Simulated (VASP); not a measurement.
**VASP 6.6.1, r²SCAN single-point calculation, LaP (strained measured structure)**

INCAR

```
EDIFF = 1E-7
ISIF = 2
LREAL = .FALSE.
ISMEAR = -1
LASPH = .TRUE.
LWAVE = .FALSE.
NSW = 0
METAGGA = R2SCAN
IBRION = -1
NBANDS = 15
ENCUT = 520
ALGO = Normal
NELM = 120
SIGMA = 0.02
LCHARG = .TRUE.
LELF = .TRUE.
PREC = Accurate
```

KPOINTS

```
KPOINTS created by Atomic Simulation Environment
0
Gamma
8 8 8
0 0 0
```

KPOINTS_OPT

```
special points
7
Reciprocal
0.0000000000 0.0000000000 0.0000000000 1
0.5000000000 0.0000000000 0.5000000000 1
0.6250000000 0.2500000000 0.6250000000 1
0.3750000000 0.3750000000 0.7500000000 1
0.5000000000 0.5000000000 0.5000000000 1
0.5000000000 0.2500000000 0.7500000000 1
0.5000000000 0.5000000000 0.0000000000 1
```

POSCAR

```
La P
 1.0000000000000000
     0.0000000000000000    3.0374387733999999    3.1850582976999999
     3.0374387733999999    0.0000000000000000    3.1850582976999999
     3.0374387733999999    3.0374387733999999    0.0000000000000000
 La  P
   1   1
Cartesian
  0.0000000000000000  0.0000000000000000  0.0000000000000000
  3.0374387733999999  3.0374387733999999  3.1850582976999999
```

VASP ran with the recommended PBE PAW datasets (16 valence electrons in the cell).

Command

```
mpirun -np 1 vasp_std
```

From OUTCAR

```
k-points           NKPTS =     59   k-points in BZ     NKDIM =     59   number of bands    NBANDS=     15

   NELECT =      16.0000    total number of electrons

   dimension x,y,z NGX =    36 NGY =   36 NGZ =   32
   dimension x,y,z NGXF=    72 NGYF=   72 NGZF=   64

  energy-cutoff  :      520.00
  volume of cell :       58.77
      direct lattice vectors                 reciprocal lattice vectors
     0.000000000  3.037438773  3.185058298    -0.164612372  0.164612372  0.156982998
     3.037438773  0.000000000  3.185058298     0.164612372 -0.164612372  0.156982998
     3.037438773  3.037438773  0.000000000     0.164612372  0.164612372 -0.156982998

 k-points in reciprocal lattice and weights: KPOINTS created by Atomic Simulation Env
   0.00000000  0.00000000  0.00000000       0.002
   0.12500000  0.00000000  0.00000000       0.016
   0.25000000  0.00000000  0.00000000       0.016
   0.37500000  0.00000000  0.00000000       0.016
   0.50000000  0.00000000  0.00000000       0.008
   0.12500000  0.12500000  0.00000000       0.004
   0.25000000  0.12500000  0.00000000       0.016
   0.37500000  0.12500000  0.00000000       0.016
   ...

 E-fermi :   5.9909

 k-point     1 :       0.0000    0.0000    0.0000
  band No.  band energies     occupation
      1     -27.3437      2.00000
      2     -10.4465      2.00000
      3     -10.4322      2.00000
      4     -10.4322      2.00000
      5      -3.6386      2.00000
      6       5.7861      1.99993
      7       5.9061      1.97154
      8       5.9061      1.97153
      9       7.6034      0.00000
     10       7.9742      0.00000
     11       7.9742      0.00000
     12       8.3577      0.00000
     13       8.6886      0.00000
     14       8.6986      0.00000
     15       9.1804      0.00000

 k-point     2 :       0.1250    0.0000    0.0000
  band No.  band energies     occupation
      1     -27.3385      2.00000
      2     -10.5219      2.00000
      3     -10.4505      2.00000
      4     -10.4351      2.00000
      5      -3.4612      2.00000
      6       5.2201      2.00000
      7       5.4395      2.00000
      8       5.4937      2.00000
      9       7.7808      0.00000
     10       8.0294      0.00000
     11       8.1505      0.00000
     12       8.6835      0.00000
     13       8.8659      0.00000
     14       8.8936      0.00000
     15       9.1904      0.00000

 k-point     3 :       0.2500    0.0000    0.0000
  band No.  band energies     occupation
      1     -27.3258      2.00000
      2     -10.7164      2.00000
      3     -10.4704      2.00000
      4     -10.4420      2.00000
      5      -3.0227      2.00000
      6       4.1149      2.00000
      7       4.7858      2.00000
      8       4.8133      2.00000
      9       8.0047      0.00000
     10       8.4127      0.00000
     11       8.5256      0.00000
     12       8.9500      0.00000
     13       9.0254      0.00000
     14       9.0453      0.00000
     15       9.1955      0.00000

 k-point     4 :       0.3750    0.0000    0.0000
  band No.  band energies     occupation
      1     -27.3131      2.00000
      2     -10.8975      2.00000
      3     -10.4898      2.00000
      4     -10.4489      2.00000
      5      -2.5550      2.00000
      6       3.2142      2.00000
      7       4.3233      2.00000
      8       4.3256      2.00000
      9       8.3452      0.00000
     10       8.7276      0.00000
     11       8.7661      0.00000
     12       9.0228      0.00000
     13       9.0615      0.00000
     14       9.1163      0.00000
     15       9.2000      0.00000

 k-point     5 :       0.5000    0.0000    0.0000
  band No.  band energies     occupation
      1     -27.3078      2.00000
      2     -10.9690      2.00000
      3     -10.4978      2.00000
      4     -10.4517      2.00000
      5      -2.3461      2.00000
      6       2.8629      2.00000
      7       4.1508      2.00000
      8       4.1644      2.00000
      9       8.5495      0.00000
     10       8.8031      0.00000
     11       8.8224      0.00000
     12       9.0397      0.00000
     13       9.0698      0.00000
     14       9.1339      0.00000
     15       9.2019      0.00000

 k-point     6 :       0.1250    0.1250    0.0000
  band No.  band energies     occupation
      1     -27.3376      2.00000
      2     -10.5166      2.00000
      3     -10.4513      2.00000
      4     -10.4513      2.00000
      5      -3.4719      2.00000
      6       4.7544      2.00000
      7       5.7640      1.99998
      8       5.7640      1.99998
      9       7.2601      0.00000
     10       8.3690      0.00000
     11       8.3690      0.00000
     12       8.7494      0.00000
     13       8.8409      0.00000
     14       8.8938      0.00000
     15       9.2111      0.00000

 k-point     7 :       0.2500    0.1250    0.0000
  band No.  band energies     occupation
      1     -27.3281      2.00000
      2     -10.6420      2.00000
      3     -10.4732      2.00000
      4     -10.4677      2.00000
      5      -3.2048      2.00000
      6       4.1207      2.00000
      7       5.2110      2.00000
      8       5.3508      2.00000
      9       7.3313      0.00000
     10       8.5833      0.00000
     11       8.6702      0.00000
     12       8.9252      0.00000
     13       8.9916      0.00000
     14       8.9962      0.00000
     15       9.2110      0.00000

 k-point     8 :       0.3750    0.1250    0.0000
  band No.  band energies     occupation
      1     -27.3154      2.00000
      2     -10.8119      2.00000
      3     -10.5056      2.00000
      4     -10.4746      2.00000
      5      -2.8057      2.00000
      6       3.5571      2.00000
      7       4.5177      2.00000
      8       4.7458      2.00000
      9       7.8100      0.00000
     10       8.7298      0.00000
     11       8.8278      0.00000
     12       9.0186      0.00000
     13       9.0290      0.00000
     14       9.0879      0.00000
     15       9.1987      0.00000

 k-point     9 :       0.5000    0.1250    0.0000
  band No.  band energies     occupation
      1     -27.3071      2.00000
      2     -10.9229      2.00000
      3     -10.5347      2.00000
      4     -10.4681      2.00000
      5      -2.4935      2.00000
      6       3.1337      2.00000
      7       4.2451      2.00000
      8       4.3221      2.00000
      9       8.3919      0.00000
     10       8.7637      0.00000
     11       8.8460      0.00000
     12       9.0233      0.00000
     13       9.0523      0.00000
     14       9.1227      0.00000
     15       9.1900      0.00000

 k-point    10 :      -0.3750    0.1250    0.0000
  band No.  band energies     occupation
      1     -27.3079      2.00000
      2     -10.9191      2.00000
      3     -10.5435      2.00000
      4     -10.4520      2.00000
      5      -2.4701      2.00000
      6       3.1143      2.00000
      7       4.1978      2.00000
      8       4.3754      2.00000
      9       8.4665      0.00000
     10       8.7678      0.00000
     11       8.7848      0.00000
     12       8.9814      0.00000
     13       9.0649      0.00000
     14       9.1240      0.00000
     15       9.1823      0.00000

 k-point    11 :      -0.2500    0.1250    0.0000
  band No.  band energies     occupation
      1     -27.3175      2.00000
      2     -10.8035      2.00000
      3     -10.5257      2.00000
      4     -10.4356      2.00000
      5      -2.7608      2.00000
      6       3.6066      2.00000
      7       4.3980      2.00000
      8       4.7929      2.00000
      9       8.1629      0.00000
     10       8.5424      0.00000
     11       8.7662      0.00000
     12       8.8483      0.00000
     13       9.0624      0.00000
     14       9.0908      0.00000
     15       9.1783      0.00000

 k-point    12 :      -0.1250    0.1250    0.0000
  band No.  band energies     occupation
      1     -27.3301      2.00000
      2     -10.6378      2.00000
      3     -10.4886      2.00000
      4     -10.4286      2.00000
      5      -3.1721      2.00000
      6       4.4433      2.00000
      7       4.8840      2.00000
      8       5.2930      2.00000
      9       7.9759      0.00000
     10       8.2415      0.00000
     11       8.4427      0.00000
     12       8.5909      0.00000
     13       9.0018      0.00000
     14       9.0274      0.00000
     15       9.1846      0.00000

 k-point    13 :       0.2500    0.2500    0.0000
  band No.  band energies     occupation
      1     -27.3230      2.00000
      2     -10.6600      2.00000
      3     -10.4972      2.00000
      4     -10.4971      2.00000
      5      -3.2195      2.00000
      6       3.9106      2.00000
      7       5.6208      2.00000
      8       5.6208      2.00000
      9       6.6773      0.00000
     10       8.8382      0.00000
     11       8.8383      0.00000
     12       8.8703      0.00000
     13       8.9949      0.00000
     14       8.9966      0.00000
     15       9.3242      0.00000

 ...

  Total       -0.6166615     -0.6166615     -2.3227948      0.0000000      0.0000000      0.0000000
  in kB      -16.8110551    -16.8110551    -63.3226357      0.0000000      0.0000000      0.0000000
  external PRESSURE =     -32.3149153 kB  Pullay stress =       0.0000000 kB

 POSITION                                       TOTAL-FORCE (eV/Angst)
 -----------------------------------------------------------------------------------
      0.00000      0.00000      0.00000        -0.000000     -0.000000      0.000000
      3.03744      3.03744      3.18506         0.000000      0.000000     -0.000000
 -----------------------------------------------------------------------------------
    total drift:                                0.000000     -0.000000      0.000000

  FREE ENERGIE OF THE ION-ELECTRON SYSTEM (eV)
  ---------------------------------------------------
  free  energy   TOTEN  =       -42.3163066853 eV

  energy  without entropy=      -42.3162823403  energy(sigma->0) =      -42.31629451
```

- gap between bands v and c: 0.18 eV
- least direct gap: 0.43 eV
- pressure: -3.2 GPa

Band v is the last that the valence electrons fill when counted band by band, and c is the next.

The run took about 15 min on one core of a shared host (Intel Xeon Platinum 8488C) and held 0.27 GiB at most.
